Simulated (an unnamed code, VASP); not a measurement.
# SnS2 in two plane-wave programs

One calculation is typed for both programs; each brings its own data sets and cutoff. How far apart do they land?

Calculated with the unnamed code; plane waves, with VASP 6.6.1 beside it; relaxation of cell and atoms at LDA.

## Step 1: Set-up

Symmetry: P-3m1, No. 164, trigonal system. Conventional cell: a = 3.639 Å, b = 3.639 Å, c = 5.785 Å, α = 90.00°, β = 90.00°, γ = 120.00°. Nearest to Sn lie 6 S at 2.55 Å. Nearest to S lie 3 Sn at 2.55 Å. Farther neighbours and most contacts between anions are not listed.

As a file:

```xyz
3
Lattice="3.6390 0.0000 0.0000 -1.8195 3.1515 0.0000 0.0000 0.0000 5.7853" Properties=species:S:1:pos:R:3 pbc="T T T"
Sn    0.0000    0.0000    0.0000
S     1.8195    1.0505    1.4538
S     0.0000    2.1010    4.3315
```

## Step 2: VASP: relaxation of cell and atoms, LDA

The relaxed volume is the usual yardstick between codes: its relative difference is about their pressure difference at one cell divided by the bulk modulus.

Lines of VASP's logs that name or quote its potential files are left out.

Contents of INCAR:

```
SYSTEM = SnS2
PREC = Accurate
ENCUT = 520
EDIFF = 1E-06
NELM = 100
ISMEAR = -1
SIGMA = 0.05
LREAL = .FALSE.
ALGO = Normal
GGA = CA
NBANDS = 19
LORBIT = 11
LWAVE = .FALSE.
LCHARG = .FALSE.
KPAR = 2
IBRION = 2
NSW = 60
ISIF = 3
EDIFFG = -0.01
```

Contents of POSCAR:

```
SnS2
1.0
    3.6390000000      0.0000000000      0.0000000000
   -1.8195000000      3.1514664444      0.0000000000
    0.0000000000      0.0000000000      5.7853000000
Sn S
1 2
Direct
    0.0000000000      0.0000000000      0.0000000000
    0.6666666667      0.3333333333      0.2513000000
    0.3333333333      0.6666666667      0.7487000000
```

Contents of KPOINTS:

```
Automatic mesh
0
Gamma
6 6 4
0 0 0
```

PAW data sets: Sn_d and S (PBE family, release 64).

Launch:

```
mpirun -np 2 vasp_std
```

Numbers of over 12 decimals in the logs are rounded to 6 here.

The log of the run:

```text
[banner, memory and clock lines left out]
running    2 mpi-ranks, on    1 nodes
 distrk:  each k-point on    1 cores,    2 groups
 distr:  one band on    1 cores,    1 groups

 POSCAR found type information on POSCAR SnS
 POSCAR found :  2 types and       3 ions
|                                                                             |
|               ----> ADVICE to this user running VASP <----                  |
|                                                                             |
|     You enforced a specific xc type in the INCAR file but a different       |
|     [... a line on the potential file left out ...]
|     I HOPE YOU KNOW WHAT YOU ARE DOING!                                     |
|                                                                             |

 LDA part: xc-table for (Slater(with rela. corr.)+CA(PZ))
 , standard interpolation
 POSCAR, INCAR and KPOINTS ok, starting setup
 FFT: planning ... GRIDC
 FFT: planning ... GRID_SOFT
 FFT: planning ... GRID
 WAVECAR not read
 entering main loop
       N       E                     dE             d eps       ncg     rms          rms(c)
DAV:   1     0.214510979084E+03    0.21451E+03   -0.12382E+04   936   0.165E+03
DAV:   2     0.979408816482E+01   -0.20472E+03   -0.19800E+03   956   0.427E+02
DAV:   3    -0.147811652904E+02   -0.24575E+02   -0.23912E+02  1144   0.123E+02
DAV:   4    -0.156184049078E+02   -0.83724E+00   -0.83513E+00  1087   0.237E+01
DAV:   5    -0.156422226220E+02   -0.23818E-01   -0.23813E-01  1332   0.418E+00    0.828E+00
DAV:   6    -0.151780138316E+02    0.46421E+00   -0.93581E-01  1363   0.119E+01    0.568E+00
DAV:   7    -0.151372106331E+02    0.40803E-01   -0.26385E-01  1238   0.378E+00    0.152E+00
DAV:   8    -0.151330571609E+02    0.41535E-02   -0.25717E-02  1217   0.160E+00    0.665E-01
DAV:   9    -0.151326471630E+02    0.41000E-03   -0.18951E-03  1046   0.348E-01    0.133E-01
DAV:  10    -0.151326360954E+02    0.11068E-04   -0.26010E-04  1245   0.102E-01    0.671E-02
DAV:  11    -0.151326389638E+02   -0.28684E-05   -0.17006E-05  1059   0.268E-02    0.119E-02
DAV:  12    -0.151326391037E+02   -0.13985E-06   -0.91979E-07   642   0.855E-03
   1 F= -.15132639E+02 E0= -.15132639E+02  d E =-.151326E+02
[... from here on, the cycles between the ionic steps are left out ...]
   2 F= -.15133667E+02 E0= -.15133667E+02  d E =-.102801E-02
   3 F= -.15133874E+02 E0= -.15133874E+02  d E =-.123504E-02
   4 F= -.15134600E+02 E0= -.15134600E+02  d E =-.726353E-03
   5 F= -.15134742E+02 E0= -.15134742E+02  d E =-.867570E-03
   6 F= -.15135186E+02 E0= -.15135186E+02  d E =-.444590E-03
   7 F= -.15136023E+02 E0= -.15136023E+02  d E =-.128152E-02
   8 F= -.15135355E+02 E0= -.15135354E+02  d E =-.613182E-03
   9 F= -.15136154E+02 E0= -.15136154E+02  d E =-.141207E-02
  10 F= -.15136377E+02 E0= -.15136376E+02  d E =-.222784E-03
  11 F= -.15136580E+02 E0= -.15136579E+02  d E =-.426051E-03
  12 F= -.15136580E+02 E0= -.15136580E+02  d E =-.426613E-03
 curvature:  -1.61 expect dE=-0.312E-04 dE for cont linesearch -0.101E-05
 ZBRENT: increasing intervall
 opt :   0.6280  next Energy=   -15.136583 (dE=-0.429E-03)
 bond charge predicted
       N       E                     dE             d eps       ncg     rms          rms(c)
DAV:   1    -0.151365824008E+02   -0.18736E-05   -0.28956E-04   915   0.104E-01    0.125E-02
DAV:   2    -0.151365810186E+02    0.13823E-05   -0.20314E-05  1033   0.457E-02    0.653E-03
DAV:   3    -0.151365799902E+02    0.10284E-05   -0.12098E-06   725   0.147E-02    0.326E-03
DAV:   4    -0.151365798033E+02    0.18693E-06   -0.53334E-07   465   0.831E-03
  13 F= -.15136580E+02 E0= -.15136579E+02  d E =-.426015E-03
 curvature:  -4.18 expect dE=-0.115E-03 dE for cont linesearch -0.130E-06
 trial: gam= 0.02110 g(F)=  0.777E-05 g(S)=  0.198E-04 ort =-0.152E-04 (trialstep = 0.276E+00)
 search vector abs. value=  0.302E-04
 reached required accuracy - stopping structural energy minimisation
```

From OUTCAR (step 2):

```text
ion  position               nearest neighbor table
   1  0.000  0.000  0.000-   2 2.55   3 2.55   2 2.55   3 2.55   2 2.55   3 2.55
   2  0.667  0.333  0.251-   1 2.55   1 2.55   1 2.55
   3  0.333  0.667  0.749-   1 2.55   1 2.55   1 2.55

  LATTYP: Found a hexagonal cell.
 ALAT       =     3.6390000000
 C/A-ratio  =     1.5898048915

 Subroutine GETGRP returns: Found 12 space group operations
 (whereof 12 operations were pure point group operations)

The static configuration has the point symmetry D_3d.

 Found     24 irreducible k-points:

   k-points           NKPTS =     24   k-points in BZ     NKDIM =     24   number of bands    NBANDS=     19

   dimension x,y,z NGX =    28 NGY =   28 NGZ =   48
   dimension x,y,z NGXF=    56 NGYF=   56 NGZF=   96

   ENCUT  =  520.0 eV  38.22 Ry    6.18 a.u.   6.77  6.77 10.76*2*pi/ulx,y,z

   NELECT =      26.0000    total number of electrons

 k-points in reciprocal lattice and weights: Automatic mesh
   0.00000000  0.00000000  0.00000000       0.007
   0.16666667 -0.00000000  0.00000000       0.042
   0.33333333  0.00000000  0.00000000       0.042
   0.50000000  0.00000000  0.00000000       0.021
   0.16666667  0.16666667  0.00000000       0.042
   0.33333333  0.16666667  0.00000000       0.083
   0.33333333  0.33333333  0.00000000       0.014
   0.00000000  0.00000000  0.25000000       0.014
   0.16666667 -0.00000000  0.25000000       0.042
[...]
0.33333333  0.16666667  0.50000000       0.083
   0.33333333  0.33333333  0.50000000       0.014

 average (electrostatic) potential at core
       1-101.0696       2 -85.3735       3 -85.3735

 E-fermi :   5.7124

 k-point     1 :       0.0000    0.0000    0.0000
  band No.  band energies     occupation
    ...
      9       4.3017      2.00000
     10       4.3017      2.00000
     11       4.5524      2.00000
     12       4.5524      2.00000
     13       5.1645      1.99997
     14       6.7358      0.00000
     15       8.4058      0.00000
     16      10.3082      0.00000
     17      10.3082      0.00000
     18      14.0711      0.00000
    ...

 k-point     2 :       0.1667   -0.0000    0.0000
  band No.  band energies     occupation
    ...
      9       2.3067      2.00000
     10       3.4738      2.00000
     11       3.4946      2.00000
     12       4.8575      2.00000
     13       5.0897      1.99999
     14       7.7972      0.00000
     15       9.2679      0.00000
     16      10.3135      0.00000
     17      10.7595      0.00000
     18      12.7348      0.00000
    ...

 k-point     3 :       0.3333    0.0000    0.0000
  band No.  band energies     occupation
    ...
      9       0.8813      2.00000
     10       2.0777      2.00000
     11       2.6214      2.00000
     12       4.4661      2.00000
     13       4.8024      2.00000
     14       7.0409      0.00000
     15       9.4945      0.00000
     16      10.9769      0.00000
     17      11.0821      0.00000
     18      12.1781      0.00000
    ...

  Total       -0.0211535     -0.0211535      0.0182819      0.0000000      0.0000000      0.0000000
  in kB       -0.5195312     -0.5195312      0.4490041      0.0000000      0.0000000      0.0000000
  external PRESSURE =      -0.1966861 kB  Pullay stress =       0.0000000 kB

  energy-cutoff  :      520.00
  volume of cell :       65.24
      direct lattice vectors                 reciprocal lattice vectors
     3.638697602 -0.000000000 -0.000000000     0.274823607  0.158669484 -0.000000000
    -1.819348801  3.151204560  0.000000000     0.000000000  0.317338967 -0.000000000
     0.000000000  0.000000000  5.689291788    -0.000000000 -0.000000000  0.175768802

 POSITION                                       TOTAL-FORCE (eV/Angst)
 -----------------------------------------------------------------------------------
     -0.00000      0.00000      0.00000        -0.000000      0.000000      0.000000
      1.81935      1.05040      1.46554         0.000000      0.000000      0.008972
     -0.00000      2.10080      4.22375        -0.000000     -0.000000     -0.008972
 -----------------------------------------------------------------------------------
    total drift:                               -0.000000     -0.000000      0.000000

  FREE ENERGIE OF THE ION-ELECTRON SYSTEM (eV)
  ---------------------------------------------------
  free  energy   TOTEN  =       -15.1365798033 eV

  energy  without entropy=      -15.1365790402  energy(sigma->0) =      -15.13657942

 reached required accuracy - stopping structural energy minimisation

 total charge
# of ion       s       p       d       tot
------------------------------------------
    1        1.030   1.081  10.159  12.271
    2        1.357   2.305   0.000   3.662
    3        1.357   2.305   0.000   3.662
--------------------------------------------------
tot          3.745   5.691  10.159  19.596

[... 3 further parts left out ...]
```

CONTCAR:

```
SnS2
   1.00000000000000
     3.6386976016763017   -0.0000000000000001   -0.0000000000000000
    -1.8193488008381509    3.1512045597696052    0.0000000000000000
     0.0000000000000000    0.0000000000000000    5.6892917879575862
  Sn              S
     1     2
Direct
     0.0000000000000000    0.0000000000000000    0.0000000000000000
     0.6666666667000030    0.3333333332999970    0.2575963907073670
     0.3333333332999970    0.6666666667000030    0.7424036092926328
```

The bonds form layers, held to each other by dispersion, which LDA lacks; its overbinding stands in for it by accident. The run keeps the 12 symmetry operations of its start, so it cannot find a distortion of lower symmetry.

## Step 3: unnamed code: relaxation of cell and atoms, LDA

The unnamed code runs on its default PAW (the set named soft_2) files.

The same cell, functional (in two slightly different forms), mesh and smearing now go to the unnamed code, which takes its cutoff from its data sets.

Contents of input.yaml:

```yaml
crystal:
  lattice:
    - [3.639, 0.0, 0.0]
    - [-1.8195, 3.1514664444, 0.0]
    - [0.0, 0.0, 5.7853]
  atoms:
    - { symbol: Sn, position: [0.0, 0.0, 0.0] }
    - { symbol: S, position: [0.6666666667, 0.3333333333, 0.2513] }
    - { symbol: S, position: [0.3333333333, 0.6666666667, 0.7487] }
hamiltonian:
  xc: lda
  pseudopotentials: { kind: paw }
kpoints:
  mp_grid: { grid: [6, 6, 4] }
scf:
  occupations: { method: fermi_dirac, width: 0.05 }
relax:
  f_tol: 0.01
  max_steps: 60
  cell: { stress_tol: 0.05 }
output:
  forces: true
  stress: true
```

Launch:

```
dft run input.yaml --threads 4 --pin off --max-ram 9216MiB --backend cpu --events-out ev --progress --plain --runs-dir out
```

The log of the run:

```text
Engine: dft, aarch64-unknown-linux-gnu
Pseudopotentials: kind: paw
Pseudopotential: Sn, paw, valence charge 14, recommended cutoff 420 eV (normal), Sn.paw
Pseudopotential: S, paw, valence charge 6, recommended cutoff 420 eV (normal), S.paw
Functional definition: SPW92
  exchange = slater_x
  correlation = pw_c
Crystal: 3 atoms, lattice volume = 66.347 Å³
Basis set: ecut = 420 eV, 1291 PW (Γ)
Bands: 17, of which v1, the nominal top of the filled ones, is band 13 counted from 1 (12 counted from 0)
Symmetry: 12 space group operations
Space group: P-3m1 (ITA 164), of the structure as read, at distance tolerance 4.0e-5 Å
k-points: 24 of 144
Non-local potential: Sn, projectors of the file, l = 0: 2, l = 1: 2, l = 2: 2, l = 3: 2
Non-local potential: S, projectors of the file, l = 0: 2, l = 1: 2, l = 2: 2
PAW form: soft (Blöchl's): semilocal exchange-correlation on the pseudo side does not see the compensation charge
PAW frozen core: Sn, regenerated for the run's functional, and the local potential with it (the file was generated under x = pbe(κ = 0.804, μ = 0.219515), c = pbe(β = 0.066725))
PAW frozen core: S, regenerated for the run's functional, and the local potential with it (the file was generated under x = pbe(κ = 0.804, μ = 0.219515), c = pbe(β = 0.066725))
PAW one-centre angular grid: Sn, 590 points (default); XC on 64 Gauss nodes
PAW one-centre angular grid: S, 110 points (default); XC on 64 Gauss nodes
Initial density: superposition of atomic densities (neutral atoms: chi_scale 0, normalization atom), corrected by the library's trained network
Initial wavefunctions: pseudopotential atomic-orbital guess
Functional: x = slater, c = lda
SCF iter   1: F=—  HF=-7619.803712 eV  |F-HF|=—  |Δ(HF+E_count)|=         —  Δρ=7.54e-3  dr2=3.85e-2  ethr=1.77e-3  ⟨swp⟩=6.2  Hψ=2403  notcnv=0
preconditioner: auto → Resta (q_TF=auto, 2.334 Å⁻¹)  ε∞=3.1  [insulator: Δε(μ)=1.157 eV  Ē_g=15.995 eV  σ=0.050 eV  W_gap=1.00  n_scr=22 (ndim 8)  ℏωp=23.2 eV  f_vac=0.019  D(μ)=0.00/eV (n_scr^D=0)  ε∞_Penn≈3.1]
SCF iter   2: F=—  HF=-7619.791968 eV  |F-HF|=—  |Δ(HF+E_count)|=   1.17e-2  Δρ=3.42e-3  dr2=5.17e-3  ethr=1.48e-4  ⟨swp⟩=2.1  Hψ=711  notcnv=0
SCF iter   3: F=—  HF=-7619.790385 eV  |F-HF|=—  |Δ(HF+E_count)|=   1.58e-3  Δρ=7.01e-4  dr2=2.62e-4  ethr=1.99e-5  ⟨swp⟩=2.0  Hψ=547  notcnv=0
SCF iter   4: F=—  HF=-7619.790348 eV  |F-HF|=—  |Δ(HF+E_count)|=   3.67e-5  Δρ=1.99e-4  dr2=2.90e-5  ethr=1.01e-6  ⟨swp⟩=2.2  Hψ=700  notcnv=0
SCF iter   5: F=—  HF=-7619.790346 eV  |F-HF|=—  |Δ(HF+E_count)|=   2.22e-6  Δρ=4.17e-5  dr2=1.51e-6  ethr=1.12e-7  ⟨swp⟩=2.5  Hψ=636  notcnv=0
SCF iter   6: F=—  HF=-7619.790347 eV  |F-HF|=—  |Δ(HF+E_count)|=   3.08e-7  Δρ=1.39e-5  dr2=1.49e-7  ethr=5.80e-9  ⟨swp⟩=2.0  Hψ=720  notcnv=0
SCF iter   7: F=-7619.790347 eV  HF=-7619.790347 eV  |F-HF|=5.11e-9  |Δ(HF+E_count)|=   1.77e-8  Δρ=3.10e-6  dr2=7.86e-9  ethr=3.85e-10  ⟨swp⟩=4.8  Hψ=1363  notcnv=0
SCF 1 converged in 7 iterations: F = -7619.790347 eV  dr2 = 7.86e-9
  greatest PAW one-centre occupation: 0.995 electrons in one spin orbital (limit 2), on the Sn atom at site 0 (counted from 0), in its partial waves of l = 2
relax step   1: F+E_penalty+E_count = -7619.79034656 eV  Δ(F+E_penalty+E_count) = +0.000e0 eV  max|allowed force component| = 1.320e-1 eV/Å  Δτ_max = 0.0000 Å  P = +0.108 GPa  Ω = 66.347 Å³  (7 SCF iters, dr2 threshold 1.00e-7 eV, accepted)
[...]
relax step   2: F+E_penalty+E_count = -7619.78365446 eV  Δ(F+E_penalty+E_count) = +6.692e-3 eV  max|allowed force component| = 2.581e-1 eV/Å  Δτ_max = 0.0628 Å  P = -0.055 GPa  Ω = 64.299 Å³  energy of the carried Pulay correction = +6.447e-4 eV  (6 SCF iters, dr2 threshold 3.00e-7 eV, rejected (line search))
[...]
relax step   3: F+E_penalty+E_count = -7619.79359115 eV  Δ(F+E_penalty+E_count) = -3.245e-3 eV  max|allowed force component| = 3.822e-3 eV/Å  Δτ_max = 0.0247 Å  P = -0.052 GPa  Ω = 65.571 Å³  energy of the carried Pulay correction = +2.420e-4 eV  (8 SCF iters, accepted)
[...]
relax step   4: F+E_penalty+E_count = -7619.79398562 eV  Δ(F+E_penalty+E_count) = -3.945e-4 eV  max|allowed force component| = 5.901e-3 eV/Å  Δτ_max = 0.0079 Å  P = +0.000 GPa  Ω = 65.242 Å³  energy of the carried Pulay correction = +3.452e-4 eV  (4 SCF iters, dr2 threshold 8.38e-8 eV, accepted)
[...]
relax step   5: F+E_penalty+E_count = -7619.79408179 eV  Δ(F+E_penalty+E_count) = -9.616e-5 eV  max|allowed force component| = 2.263e-3 eV/Å  Δτ_max = 0.0030 Å  P = +0.009 GPa  Ω = 65.125 Å³  energy of the carried Pulay correction = +3.822e-4 eV  (4 SCF iters, dr2 threshold 2.72e-8 eV, accepted)
[...]
relax step   6: F+E_penalty+E_count = -7619.79372425 eV  Δ(F+E_penalty+E_count) = +3.575e-4 eV  max|allowed force component| = 2.006e-3 eV/Å  Δτ_max = 0.0000 Å  P = +0.007 GPa  Ω = 65.125 Å³  stress off target by 1.88e-2 GPa  SCF on the basis re-selected at this cell (its energy is not comparable with the rows above)  (5 SCF iters)
basis re-selected at this cell: Δ(F+E_penalty+E_count) = +3.575e-4 eV, ΔP = -0.002 GPa vs the last step (what re-selecting the basis moved, of the pressure what is left beyond the Pulay correction that the steps carried, after the strain that the cell walked since its last selection, with what the two solves' SCF thresholds leave and, on support functions, any second-order correction that the steps lacked; it is no m [...]
SCF converged after 5 iterations
Free energy (F): -7619.793724 eV
Harris-Foulkes:  -7619.793724 eV  (|F-HF|=7.28e-12)
Internal energy: -7619.793723 eV  (E = F + TS)
E sigma→0 (E₀):  -7619.793724 eV
Entropy (-TS):   -0.000001 eV (-0.000 meV/atom)
Fermi energy:    7.601557 eV
--- Per-component energies (eV) ---
  E_band       = -110.637746
  E_kinetic    = 403.346031
  E_local      = -1497.617191  (includes V_loc(G=0)·N_el)
  E_nonlocal   = 33.363007
  E_hartree    = 799.144114
  E_xc         = -570.060464
  E_vxc        = -272.710738  (∫ρ·V_xc dr)
  E_paw        = -5138.384157  (= ΣΔE_a)
  E_vpaw       = -375.307059  (= ΣTr[D̂ρ^β])
  E_aug_tail   = 0.000002  (compensation charges beyond the density's cutoff)
  E_ewald      = -1650.316360
  E_core_change = 0.731293  (= ΣΔE_core)
  E_smearing   = -0.000001  (= −TS)
  E_closure    = -0.000000  (closes the sum)
  Σ components = -7619.793724   (vs F -7619.793724, Δ=0.00e0)
--- Forces (eV/Å), atoms counted from 1 ---
  atom   1  Sn     0.00000000     0.00000000     0.00000000
  atom   2  S      0.00000000     0.00000000    -0.00200607
  atom   3  S      0.00000000    -0.00000000     0.00200607
  max |Σ_I F_I| component: 3.70e-17 eV/Å
--- Stress (GPa, compression-positive) ---
        0.018783      -0.000000      -0.000000
        0.000000       0.018783      -0.000000
       -0.000000      -0.000000      -0.018019
  P = ⅓ Tr σ = 0.0065 GPa (0.065 kbar)
--- Relaxed structure (5 steps of the walk, 4 accepted, 1 SCFs on fresh bases) ---
  F+E_penalty+E_count = -7619.79372425 eV   max|allowed force component| = 2.006e-3 eV/Å   (the final SCF, on the basis selected at the relaxed cell)
  cell:  # Å, volume = 65.1250 Å³
    - [3.633861, 0, -4.592324145129442e-18]
    - [-1.816931, 3.147016, 2.2961620725647234e-18]
    - [-7.300899389034761e-18, 0, 5.694829]
  atoms:
    - { symbol: Sn, position: [0, 0, 0] }
    - { symbol: S, position: [0.666667, 0.333333, 0.257438] }
    - { symbol: S, position: [0.333333, 0.666667, 0.742562] }
```

It took 3.3 s on 4 threads of Arm Neoverse V1, shared host; peak memory 0.35 GiB; 9.7 s of CPU time.

## Step 4: Side by side

Known differences besides the PAW data sets themselves: the two LDA forms differ slightly; both relaxations stop at a tolerance, which leaves soft axes loose, and VASP keeps its plane-wave basis; the cutoff is 420 eV in the unnamed code and 520 eV in VASP; the unnamed code makes its cores anew for this functional, VASP keeps those of its PBE data sets; the unnamed code adds a Pulay correction to the stress that steers its cell, VASP none. Total energies have different zeros and are not compared.

The two programs side by side:

| quantity | unnamed code | VASP | difference |
| --- | --- | --- | --- |
| volume (Å³) | 65.13 | 65.24 | -0.17 % |
| edge a after relaxation, in the typed setting (Å) | 3.634 | 3.639 | -0.13 % |
| edge c after relaxation, in the typed setting (Å) | 5.695 | 5.689 | +0.10 % |

The walks stopped with 0.01 GPa left in the unnamed code and -0.02 GPa in VASP; each walk ends within a tolerance, so the volume difference is uncertain by about these residues over the bulk modulus, most in soft cells.

## Step 5: Summary of results

* difference in volume (relaxation of cell and atoms, LDA): -0.17 %

The difference in volume is -0.17 % (relaxation of cell and atoms, LDA), within the 1.2 % picked in this series as the mark of a large difference, as far as the stopping tolerances let one tell. Differences of this kind measure data sets and numerical settings, not the functional's error against experiment.

[Lines on the potential files, build, host, timing and source positions are cut from VASP's logs without a mark.]

[Logs are printed without paths, hosts, clocks, repeated set-up lines and the standing remarks that a program may print on its own settings, such as how far it seeks lower states.]

[Hosts, paths, dates, database ids (printed as entryN), source tags and the programs' standing remarks are cut or masked in the printed files.]
